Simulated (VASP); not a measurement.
# Hf6GeO16 (a cell with a defect) in VASP: further runs

Hf6GeO16 (a cell with a defect) is run at these levels: PBE; tasks: single point.

All numbers are computed with VASP 6.6.1; they aren't measurements. Logs are shortened: lines on timing, memory, paths and dates and some standing lists are left out, and cuts for length are marked.

**1. The cell of the first run**

The cell holds a defect, 23 atoms: a = 7.192 Å, b = 7.352 Å, c = 7.330 Å, α = 58.66°, β = 60.82°, γ = 60.52°.

**2. Single point, PBE**

Contents of INCAR:

```
SYSTEM = Hf6GeO16
PREC = Accurate
ENCUT = 520
EDIFF = 1E-6
ISMEAR = -1
SIGMA = 0.01
LREAL = .False.
LASPH = .True.
NELM = 120
ALGO = Normal
ISIF = 2
LWAVE = .False.
LCHARG = .True.
GGA = PE
LELF = .True.
LVHAR = .True.
NBANDS = 102
NELECT = 174.0
GGA_COMPAT = .False.
```

Contents of KPOINTS:

```
regular mesh
0
Gamma
  1 1 1
  0 0 0
```

Contents of POSCAR:

```
Hf6GeO16
1.0
    0.0000000000      5.0697034800      5.1017273300
    5.2943205200      0.0000000000      5.1017273300
    5.2943205200      5.0697034800      0.0000000000
Hf Ge O
6 1 16
Direct
    0.2348334485      0.0093213092      0.0077819243
    0.7765876482      0.9804678392      0.4916595038
    0.2351117502      0.0253443491      0.4863600310
    0.7077341332      0.5408249504      0.0074952711
    0.2365227098      0.4907497922      0.4859662907
    0.7532841009      0.9991551067      0.9827377462
    0.2782107361      0.4395988925      0.9844021613
    0.0185453169      0.3184158511      0.0655412577
    0.5427428093      0.9003282378      0.4733783545
    0.3645361043      0.4236575289      0.7101963769
    0.9174153917      0.9652526497      0.1606115623
    0.1701127449      0.3745484689      0.3080511180
    0.5672634916      0.9023115199      0.8193069513
    0.3608366621      0.6682359756      0.1551593938
    0.8635926360      0.0935829800      0.6490571728
    0.1320345625      0.8607760431      0.4113214762
    0.5889980158      0.3596902788      0.9562661265
    0.3954269142      0.0915977422      0.1149084555
    0.9014107458      0.6010002033      0.6710376294
    0.1747382986      0.1710551721      0.7079580993
    0.7357240126      0.6955126113      0.1491600871
    0.1640276198      0.7512731594      0.8631156876
    0.5912672745      0.2962397809      0.3589772554
```

Potentials or basis: VASP PAW PBE potentials, release 64 (Hf_pv, Ge_d, O).

Run with:

```console
> cat potpaw_PBE.64/Hf_pv/POTCAR potpaw_PBE.64/Ge_d/POTCAR potpaw_PBE.64/O/POTCAR > POTCAR
> mpirun -np 1 vasp_gam > vasp.out
```

OUTCAR:

```text
SYSTEM = Hf6GeO16
   PREC = Accurate
   ENCUT = 520
   EDIFF = 1E-6
   ISMEAR = -1
   LREAL = .False.
   LASPH = .True.
   NELM = 120
   ISIF = 2
   GGA = PE
   NELECT = 174.0

 ion  position               nearest neighbor table
   1  0.235  0.009  0.008-  20 2.03  14 2.04  13 2.07  18 2.09  11 2.10   8 2.15  16 2.41   7 3.24
                             4 3.45   2 3.46   3 3.57   5 3.59   6 3.59   6 3.61   5 3.62   3 3.76
   2  0.777  0.980  0.492-  23 2.00  13 2.06   9 2.11  16 2.12  15 2.15  11 2.17  19 2.28   3 3.45
                             1 3.46   4 3.47   5 3.49   6 3.59   6 3.74   3 3.76   4 3.78   5 3.85
   3  0.235  0.025  0.486-   9 1.91  16 2.07  12 2.11  20 2.15  15 2.24  18 2.26  22 2.41   7 3.33
                             5 3.43   2 3.45   1 3.57   6 3.59   2 3.76   1 3.76   6 3.76
   4  0.708  0.541  0.007-  21 2.02  19 2.08  14 2.10   8 2.11  17 2.14  13 2.21  23 2.27   6 3.45
                             1 3.45   2 3.47   5 3.50   2 3.78
   5  0.237  0.491  0.486-  10 1.99  14 2.03  19 2.08  20 2.17  12 2.20  23 2.21  16 2.26   3 3.43
                             2 3.49   4 3.50   1 3.59   1 3.62   2 3.85
   6  0.753  0.999  0.983-  21 1.94  15 1.99  11 2.01  18 2.13  17 2.25  22 2.58  13 2.67   7 3.36
                             4 3.45   2 3.59   3 3.59   1 3.59   1 3.61   2 3.74   3 3.76
   7  0.278  0.440  0.984-  10 1.84  22 1.86  17 1.94  12 1.96  18 2.07   8 2.15   1 3.24   3 3.33
                             6 3.36
   8  0.019  0.318  0.066-   4 2.11   7 2.15   1 2.15
   9  0.543  0.900  0.473-   3 1.91   2 2.11
  10  0.365  0.424  0.710-   7 1.84   5 1.99
  11  0.917  0.965  0.161-   6 2.01   1 2.10   2 2.17
  12  0.170  0.375  0.308-   7 1.96   3 2.11   5 2.20
  13  0.567  0.902  0.819-   2 2.06   1 2.07   4 2.21   6 2.67
  14  0.361  0.668  0.155-   5 2.03   1 2.04   4 2.10
  15  0.864  0.094  0.649-   6 1.99   2 2.15   3 2.24
  16  0.132  0.861  0.411-   3 2.07   2 2.12   5 2.26   1 2.41
  17  0.589  0.360  0.956-   7 1.94   4 2.14   6 2.25
  18  0.395  0.092  0.115-   7 2.07   1 2.09   6 2.13   3 2.26
  19  0.901  0.601  0.671-   5 2.08   4 2.08   2 2.28
  20  0.175  0.171  0.708-   1 2.03   3 2.15   5 2.17
  21  0.736  0.696  0.149-   6 1.94   4 2.02
  22  0.164  0.751  0.863-   7 1.86   3 2.41   6 2.58
  23  0.591  0.296  0.359-   2 2.00   5 2.21   4 2.27

  LATTYP: Found a face centered orthorhombic cell.
 ALAT       =    10.1394069600
 B/A-ratio  =     1.0063167107
 C/A-ratio  =     1.0443057549

  Lattice vectors:

 A1 = (  -5.2943205200,   0.0000000000,  -5.1017273300)
 A2 = (  -5.2943205200,   5.0697034800,   0.0000000000)
 A3 = (   0.0000000000,   5.0697034800,  -5.1017273300)

Analysis of symmetry for initial positions (statically):
=====================================================================
 Subroutine PRICEL returns:
 Original cell was already a primitive cell.

 Routine SETGRP: Setting up the symmetry group for a
 face centered orthorhombic supercell.

 Subroutine GETGRP returns: Found  1 space group operations
 (whereof  1 operations were pure point group operations)
 out of a pool of  8 trial point group operations.

The static configuration has the point symmetry C_1 .

Analysis of symmetry for dynamics (positions and initial velocities):
=====================================================================
 Subroutine PRICEL returns:
 Original cell was already a primitive cell.

 Routine SETGRP: Setting up the symmetry group for a
 face centered orthorhombic supercell.

 Subroutine GETGRP returns: Found  1 space group operations
 (whereof  1 operations were pure point group operations)
 out of a pool of  8 trial point group operations.

The dynamic configuration has the point symmetry C_1 .

 Subroutine INISYM returns: Found  1 space group operations
 (whereof  1 operations are pure point group operations),
 and found     1 'primitive' translations

----------------------------------------------------------------------------------------

                                     Primitive cell

  volume of cell :     273.8672

  direct lattice vectors                    reciprocal lattice vectors
     0.000000000  5.069703480  5.101727330    -0.094440825  0.098625097  0.098006022
     5.294320520  0.000000000  5.101727330     0.094440825 -0.098625097  0.098006022
     5.294320520  5.069703480  0.000000000     0.094440825  0.098625097 -0.098006022

  length of vectors
     7.192323347  7.352377270  7.330192572     0.168080813  0.168080813  0.168080813

  position of ions in fractional coordinates (direct lattice)
     0.234833448  0.009321309  0.007781924
     0.776587648  0.980467839  0.491659504
     0.235111750  0.025344349  0.486360031
     0.707734133  0.540824950  0.007495271
     0.236522710  0.490749792  0.485966291
     0.753284101  0.999155107  0.982737746
[... 15 lines left out ...]
     0.164027620  0.751273159  0.863115688
     0.591267274  0.296239781  0.358977255

[... 48 lines left out ...]
   NGXF,Y,Z  is equivalent  to a cutoff of  24.96, 25.32, 25.40 a.u.
 SYSTEM =  Hf6GeO16
   PREC   = accura    normal or accurate (medium, high low for compatibility)
   ISTART =      0    job   : 0-new  1-cont  2-samecut
   ICHARG =      2    charge: 1-file 2-atom 10-const
   ISPIN  =      1    spin polarized calculation?
   LNONCOLLINEAR =      F non collinear calculations
   LSORBIT =      F    spin-orbit coupling
   LASPH  =      T    aspherical Exc in radial PAW
   ENCUT  =  520.0 eV  38.22 Ry    6.18 a.u.  13.37 13.67 13.63*2*pi/ulx,y,z
   NELM   =    120;   NELMIN=  2; NELMDL= -5     # of ELM steps
   EDIFF  = 0.1E-05   stopping-criterion for ELM
   LREAL  =      F    real-space projection
   EDIFFG = 0.1E-04   stopping-criterion for IOM
   NSW    =      0    number of steps for IOM
   IBRION =     -1    ionic relax: 0-MD 1-quasi-New 2-CG
   NFREE  =      0    steps in history (QN), initial steepest desc. (CG)
   ISIF   =      2    stress and relaxation
   ISYM   =      2    0-nonsym 1-usesym 2-fastsym
   POTIM  = 0.5000    time-step for ionic-motion
   TEBEG  =    0.0;   TEEND  =   0.0 temperature during run
   PSTRESS=    0.0 pullay stress
   NELECT =     174.0000    total number of electrons
   NUPDOWN=      -1.0000    fix difference up-down
   EMIN   =  10.00;   EMAX   =-10.00  energy-range for DOS
   EFERMI =   0.00;   METHOD = LEGACY
   ISMEAR =    -1;   SIGMA  =   0.01  broadening in eV -4-tet -1-fermi 0-gaus
   EFERMI_NEDOS =   21; number of points for ismear=-14 and -15
   IALGO  =     38    algorithm
   IMIX   =      4    mixing-type and parameters
     AMIX     =   0.40;   BMIX     =  1.00
     AMIX_MAG =   1.60;   BMIX_MAG =  1.00
  volume/ion in A,a.u.               =      11.91        80.35
  Fermi-wavevector in a.u.,A,eV,Ry     =   1.407380  2.659562 26.949294  1.980717
  Thomas-Fermi vector in A             =   2.529645
   LORBIT       =      0    0 simple, 1 ext, 2 COOP (PROOUT), +10 PAW based schemes
   GGA     = PE    functional components
   LHFCALC =     F    Hartree Fock is set to
   AEXX    =    0.0000 exact exchange contribution
   IVDW    =     0    specifies the selected vdW correction
   LEPSILON=     F    determine dielectric tensor
   LRPA    =     F    only Hartree local field effects (RPA)
 non-spin polarized calculation
  energy-cutoff  :      520.00
  volume of cell :      273.87
 maximum number of plane-waves:      3694
 NGX is ok and might be reduce to    54
   NGX = 27   NGY = 27   NGZ = 27

 number of electron     173.9999996 magnetization

 Free energy of the ion-electron system (eV)
  ---------------------------------------------------
  ext. energy  EPLUGINS =         0.00000000
  ---------------------------------------------------
  free energy    TOTEN  =      -195.25453556 eV

  energy without entropy =     -195.25453556  energy(sigma->0) =     -195.25453556

 E-fermi :   2.9194     XC(G=0): -11.1495

 val. band max:        2.6437438966   @ k =   0.0000   0.0000   0.0000
 cond. band min:       6.3472330994   @ k =   0.0000   0.0000   0.0000
 fundamental gap:      3.7034892028
 Fermi energy:         2.9193584317

 k-point     1 :       0.0000    0.0000    0.0000
  band No.  band energies     occupation
      1     -27.2542      2.00000
      2     -27.2091      2.00000
      3     -27.1665      2.00000
      4     -27.0916      2.00000
      5     -27.0410      2.00000
      6     -27.0292      2.00000
[... 91 lines left out ...]
     98       8.5315      0.00000
     99       8.6738      0.00000
 [bands above 99 left out]

------------------------ aborting loop because EDIFF is reached ----------------------------------------

  FORCE on cell =-STRESS in cart. coord.  units (eV):
  Direction    XX          YY          ZZ          XY          YZ          ZX
  --------------------------------------------------------------------------------------
  -------------------------------------------------------------------------------------
  Total       38.5368717     29.4671297     35.7788466      2.1785564      5.6885159     -0.5626565
  in kB      225.4483242    172.3885388    209.3133315     12.7449858     33.2789437     -3.2916516
  external PRESSURE =     202.3833982 kB  Pullay stress =       0.0000000 kB

 VOLUME and BASIS-vectors are now :
 -----------------------------------------------------------------------------
  energy-cutoff  :      520.00
  volume of cell :      273.87
      direct lattice vectors                 reciprocal lattice vectors
     0.000000000  5.069703480  5.101727330    -0.094440825  0.098625097  0.098006022
     5.294320520  0.000000000  5.101727330     0.094440825 -0.098625097  0.098006022
     5.294320520  5.069703480  0.000000000     0.094440825  0.098625097 -0.098006022

 POSITION                                       TOTAL-FORCE (eV/Angst)
 -----------------------------------------------------------------------------------
      0.09055      1.22999      1.24561        -0.008445      0.066844     -0.015472
      7.79391      6.42964      8.96402        -0.005297      0.003016     -0.045879
      2.70913      3.65765      1.32878         0.007856     -0.017094      0.005610
      2.90298      3.62600      6.36981         0.071689     -0.031445     -0.024481
      5.17105      3.66281      3.71035        -0.046202      0.024989      0.001779
     10.49278      8.80112      8.94047         0.013490     -0.000948     -0.044255
[... 15 lines left out ...]
      8.54709      5.20731      4.66962         0.041987     -0.072977      0.065416
      3.46893      4.81746      4.52782        -0.022068      0.013540     -0.012448
 -----------------------------------------------------------------------------------
    total drift:                                0.000572     -0.000411     -0.000522

  FREE ENERGIE OF THE ION-ELECTRON SYSTEM (eV)
  ---------------------------------------------------
  free  energy   TOTEN  =      -195.2545355607 eV

  energy  without entropy=     -195.2545355607  energy(sigma->0) =     -195.25453556
```

Run time: 1.9 min. Hardware: 1 thread of Intel Xeon (Emerald Rapids), shared host; peak memory 0.41 GiB.

Results:

```
Free energy   : -195.2545 eV
Largest force : 0.172 eV/Å
```

Forces in eV/Å, atoms in the order of the input:
```
Hf  -0.008  0.067 -0.015
Hf  -0.005  0.003 -0.046
Hf   0.008 -0.017  0.006
Hf   0.072 -0.031 -0.024
Hf  -0.046  0.025  0.002
Hf   0.013 -0.001 -0.044
Ge   0.000 -0.009 -0.010
O   -0.056 -0.076 -0.070
O    0.092 -0.054  0.042
O   -0.067 -0.155 -0.033
O    0.021 -0.013  0.041
O    0.048  0.141 -0.034
O   -0.006  0.012 -0.005
O    0.043  0.047  0.033
O   -0.057  0.047 -0.053
O    0.063 -0.037 -0.003
O   -0.005  0.118  0.071
O   -0.078  0.028 -0.061
O    0.041  0.035  0.062
O   -0.022  0.042  0.041
O   -0.069 -0.113  0.049
O    0.042 -0.073  0.065
O   -0.022  0.014 -0.012
```

Levels at points of the mesh, in eV from the Fermi level:
```tsv
k point	band 83	band 84	band 85	band 86	band 87	band 88	band 89	band 90	band 91	band 92
(0.00, 0.00, 0.00)	-0.60	-0.56	-0.43	-0.32	-0.28	3.43	4.24	4.56	4.71	4.83
```

Caveat: the k points lie up to 1.06 Å⁻¹ apart, too coarse for converged energies, forces and pressures; the cell carries a net charge on a neutralising background, which shifts energy and pressure; the cell is charged against a uniform background, so pressure and absolute levels hang on convention; spin-orbit coupling is left out, which moves the levels of the heavy elements.

**3. Single point, PBE**

Contents of INCAR:

```
PREC = Accurate
ENCUT = 520
EDIFF = 1E-6
ISMEAR = -1
SIGMA = 0.01
LREAL = F
LASPH = T
NELM = 120
ALGO = Normal
ISIF = 2
LWAVE = F
LCHARG = T
GGA = PE
LELF = T
LVHAR = T
NELECT = 174.0
NBANDS = 102
GGA_COMPAT = F
```

Contents of KPOINTS:

```
regular mesh
0
Gamma
  1 1 1
```

Contents of POSCAR:

```
Hf6GeO16
1.0
    0.0000000000      5.0697034800      5.1017273300
    5.2943205200      0.0000000000      5.1017273300
    5.2943205200      5.0697034800      0.0000000000
Hf Ge O
6 1 16
Direct
    0.2631379660      0.0200202482      0.0144684080
    0.7863653256      0.9870618717      0.4572097721
    0.2128538275      0.0737939891      0.4812001766
    0.7253512918      0.5332663459     -0.0080091406
    0.2490593252      0.5200201936      0.4548512711
    0.7732268507      1.0137298819      0.9378893979
    0.7130863584      0.5128560716      0.5069070839
   -0.0062879677      0.2848150053      0.0770508834
    0.5779177247      0.8083598128      0.5250294244
    0.4353595723      0.4855432311      0.6066345051
    0.9147652927      0.9378094117      0.1602246000
    0.0624054370      0.4245713925      0.3848507012
    0.6159284526      0.9172179691      0.8263251287
    0.3708471009      0.6748267768      0.1099853600
    0.8419416460      0.1837086214      0.5510853876
    0.1393078054      0.8806018572      0.3811678023
    0.7095039486      0.3576406963      0.8320925237
    0.4184131808      0.0852136957      0.1425766308
    0.9334543216      0.6229942078      0.6702412460
    0.2412129079      0.1666844307      0.6963902515
    0.7312653193      0.6486557436      0.1962981996
    0.0843863158      0.8585921479      0.7829306816
    0.5578853276      0.2771926224      0.3174986110
```

Potentials or basis: VASP PAW PBE potentials, release 64 (Hf_pv, Ge_d, O).

Run with:

```console
> cat potpaw_PBE.64/Hf_pv/POTCAR potpaw_PBE.64/Ge_d/POTCAR potpaw_PBE.64/O/POTCAR > POTCAR
> mpirun -np 1 vasp_gam > vasp.out
```

It took 88 s on 1 thread of Intel Xeon 8481C, shared host; peak memory 0.41 GiB.

Results (log left out):

| Item | Value |
| --- | --- |
| Free energy | -195.1751 eV |
| Largest force | 0.183 eV/Å |

Forces in eV/Å, atoms in the order of the input:
```
Hf   0.030  0.032 -0.036
Hf  -0.028  0.021  0.013
Hf   0.054 -0.030 -0.086
Hf   0.020  0.011  0.012
Hf   0.013  0.000 -0.010
Hf  -0.024  0.019  0.012
Ge   0.003  0.002 -0.013
O   -0.058 -0.050 -0.026
O    0.083 -0.015  0.115
O   -0.056 -0.162 -0.063
O    0.067 -0.050 -0.009
O   -0.030  0.147  0.050
O    0.027  0.028 -0.002
O    0.072  0.094  0.068
O   -0.116  0.077 -0.069
O   -0.026 -0.065 -0.006
O    0.018  0.110 -0.027
O   -0.049 -0.006 -0.052
O    0.003  0.002  0.013
O   -0.008  0.007 -0.002
O   -0.115 -0.119  0.023
O    0.091 -0.115  0.064
O    0.028  0.060  0.030
```

Levels at points of the mesh, in eV from the Fermi level:
| k point | band 85 | band 86 | band 87 | band 88 | band 89 | band 90 |
| --- | --- | --- | --- | --- | --- | --- |
| (0.00, 0.00, 0.00) | -0.49 | -0.40 | -0.36 | 3.24 | 4.26 | 4.31 |

Caveat: the k points lie up to 1.06 Å⁻¹ apart, too coarse for converged energies, forces and pressures; the cell carries a net charge on a neutralising background, which shifts energy and pressure; the cell is charged against a uniform background, so pressure and absolute levels hang on convention; spin-orbit coupling is left out, which moves the levels of the heavy elements.

**4. Single point, PBE**

Contents of INCAR:

```
SYSTEM = Hf6GeO16
  ALGO = Normal
  EDIFF = 1E-6
  ENCUT = 520
  GGA = PE
  GGA_COMPAT = .FALSE.
  ISIF = 2
  ISMEAR = -1
  LASPH = .TRUE.
  LCHARG = .TRUE.
  LELF = .TRUE.
  LREAL = .FALSE.
  LVHAR = .TRUE.
  LWAVE = .FALSE.
  NBANDS = 102
  NELECT = 174.0
  NELM = 120
  PREC = Accurate
  SIGMA = 0.01
```

Contents of KPOINTS:

```
k-points
0
G
  1 1 1
  0 0 0
```

Contents of POSCAR:

```
Hf6GeO16
1.0
    0.0000000000      5.0697034800      5.1017273300
    5.2943205200      0.0000000000      5.1017273300
    5.2943205200      5.0697034800      0.0000000000
Hf Ge O
6 1 16
Direct
    0.2547694229      0.0060961495      0.0362995202
    0.7779966588      0.9731379049      0.4790408557
    0.2044851998      0.0598699513      0.5030312331
    0.7169826705      0.5193422726      0.0138220802
    0.2406907230      0.5060960317      0.4766824353
    0.7648582859      0.9998058095      0.9597205091
    0.7047176185      0.4989320490      0.5287382546
   -0.0146567060      0.2708909522      0.0988821087
    0.5695491058      0.7944357535      0.5468606203
    0.4269909480      0.4716191092      0.6284657115
    0.9063966416      0.9238853950      0.1820557119
    0.0540367840      0.4106472562      0.4066818776
    0.6075597613      0.9032939258      0.8481563182
    0.3624783782      0.6609027770      0.1318165087
    0.8335730041      0.1697845802      0.5729165172
    0.1309391416      0.8666778212      0.4029989141
    0.7011353449      0.3437166788      0.8539235714
    0.4100445276      0.0712896156      0.1644077439
    0.9250857720      0.6090701219      0.6920723466
    0.2328443139      0.1527603314      0.7182214177
    0.7228967118      0.6347316882      0.2181292694
    0.0760176755      0.8446681217      0.8047618713
    0.5495166259      0.2632685530      0.3393298185
```

Run with:

```console
> cat potpaw_PBE.64/Hf_pv/POTCAR potpaw_PBE.64/Ge_d/POTCAR potpaw_PBE.64/O/POTCAR > POTCAR
> mpirun -np 1 vasp_gam > vasp.out
```

It took 94 s on 1 thread of Intel Xeon 8481C, shared host; peak memory 0.41 GiB.

The run converged. Its results:

| Item | Value |
| --- | --- |
| Free energy | -195.1751 eV |
| Largest force | 0.183 eV/Å |

Forces on the atoms (eV/Å):
```
Hf   0.030  0.032 -0.036
Hf  -0.028  0.021  0.013
Hf   0.054 -0.030 -0.085
Hf   0.020  0.011  0.012
Hf   0.013  0.000 -0.010
Hf  -0.024  0.019  0.012
Ge   0.003  0.003 -0.014
O   -0.058 -0.050 -0.026
O    0.083 -0.015  0.115
O   -0.056 -0.162 -0.063
O    0.067 -0.050 -0.009
O   -0.030  0.147  0.051
O    0.027  0.028 -0.002
O    0.072  0.094  0.068
O   -0.115  0.077 -0.069
O   -0.026 -0.064 -0.006
O    0.018  0.110 -0.027
O   -0.050 -0.006 -0.052
O    0.003  0.002  0.014
O   -0.008  0.007 -0.002
O   -0.115 -0.119  0.023
O    0.091 -0.115  0.064
O    0.028  0.060  0.030
```

Levels at points of the mesh, in eV from the Fermi level:
```csv
k point,band 85,band 86,band 87,band 88,band 89,band 90
"(0.00, 0.00, 0.00)",-0.47,-0.38,-0.34,3.26,4.28,4.33
```

Caveat: the k points lie up to 1.06 Å⁻¹ apart, too coarse for converged energies, forces and pressures; the cell carries a net charge on a neutralising background, which shifts energy and pressure; the cell is charged against a uniform background, so pressure and absolute levels hang on convention; spin-orbit coupling is left out, which moves the levels of the heavy elements.
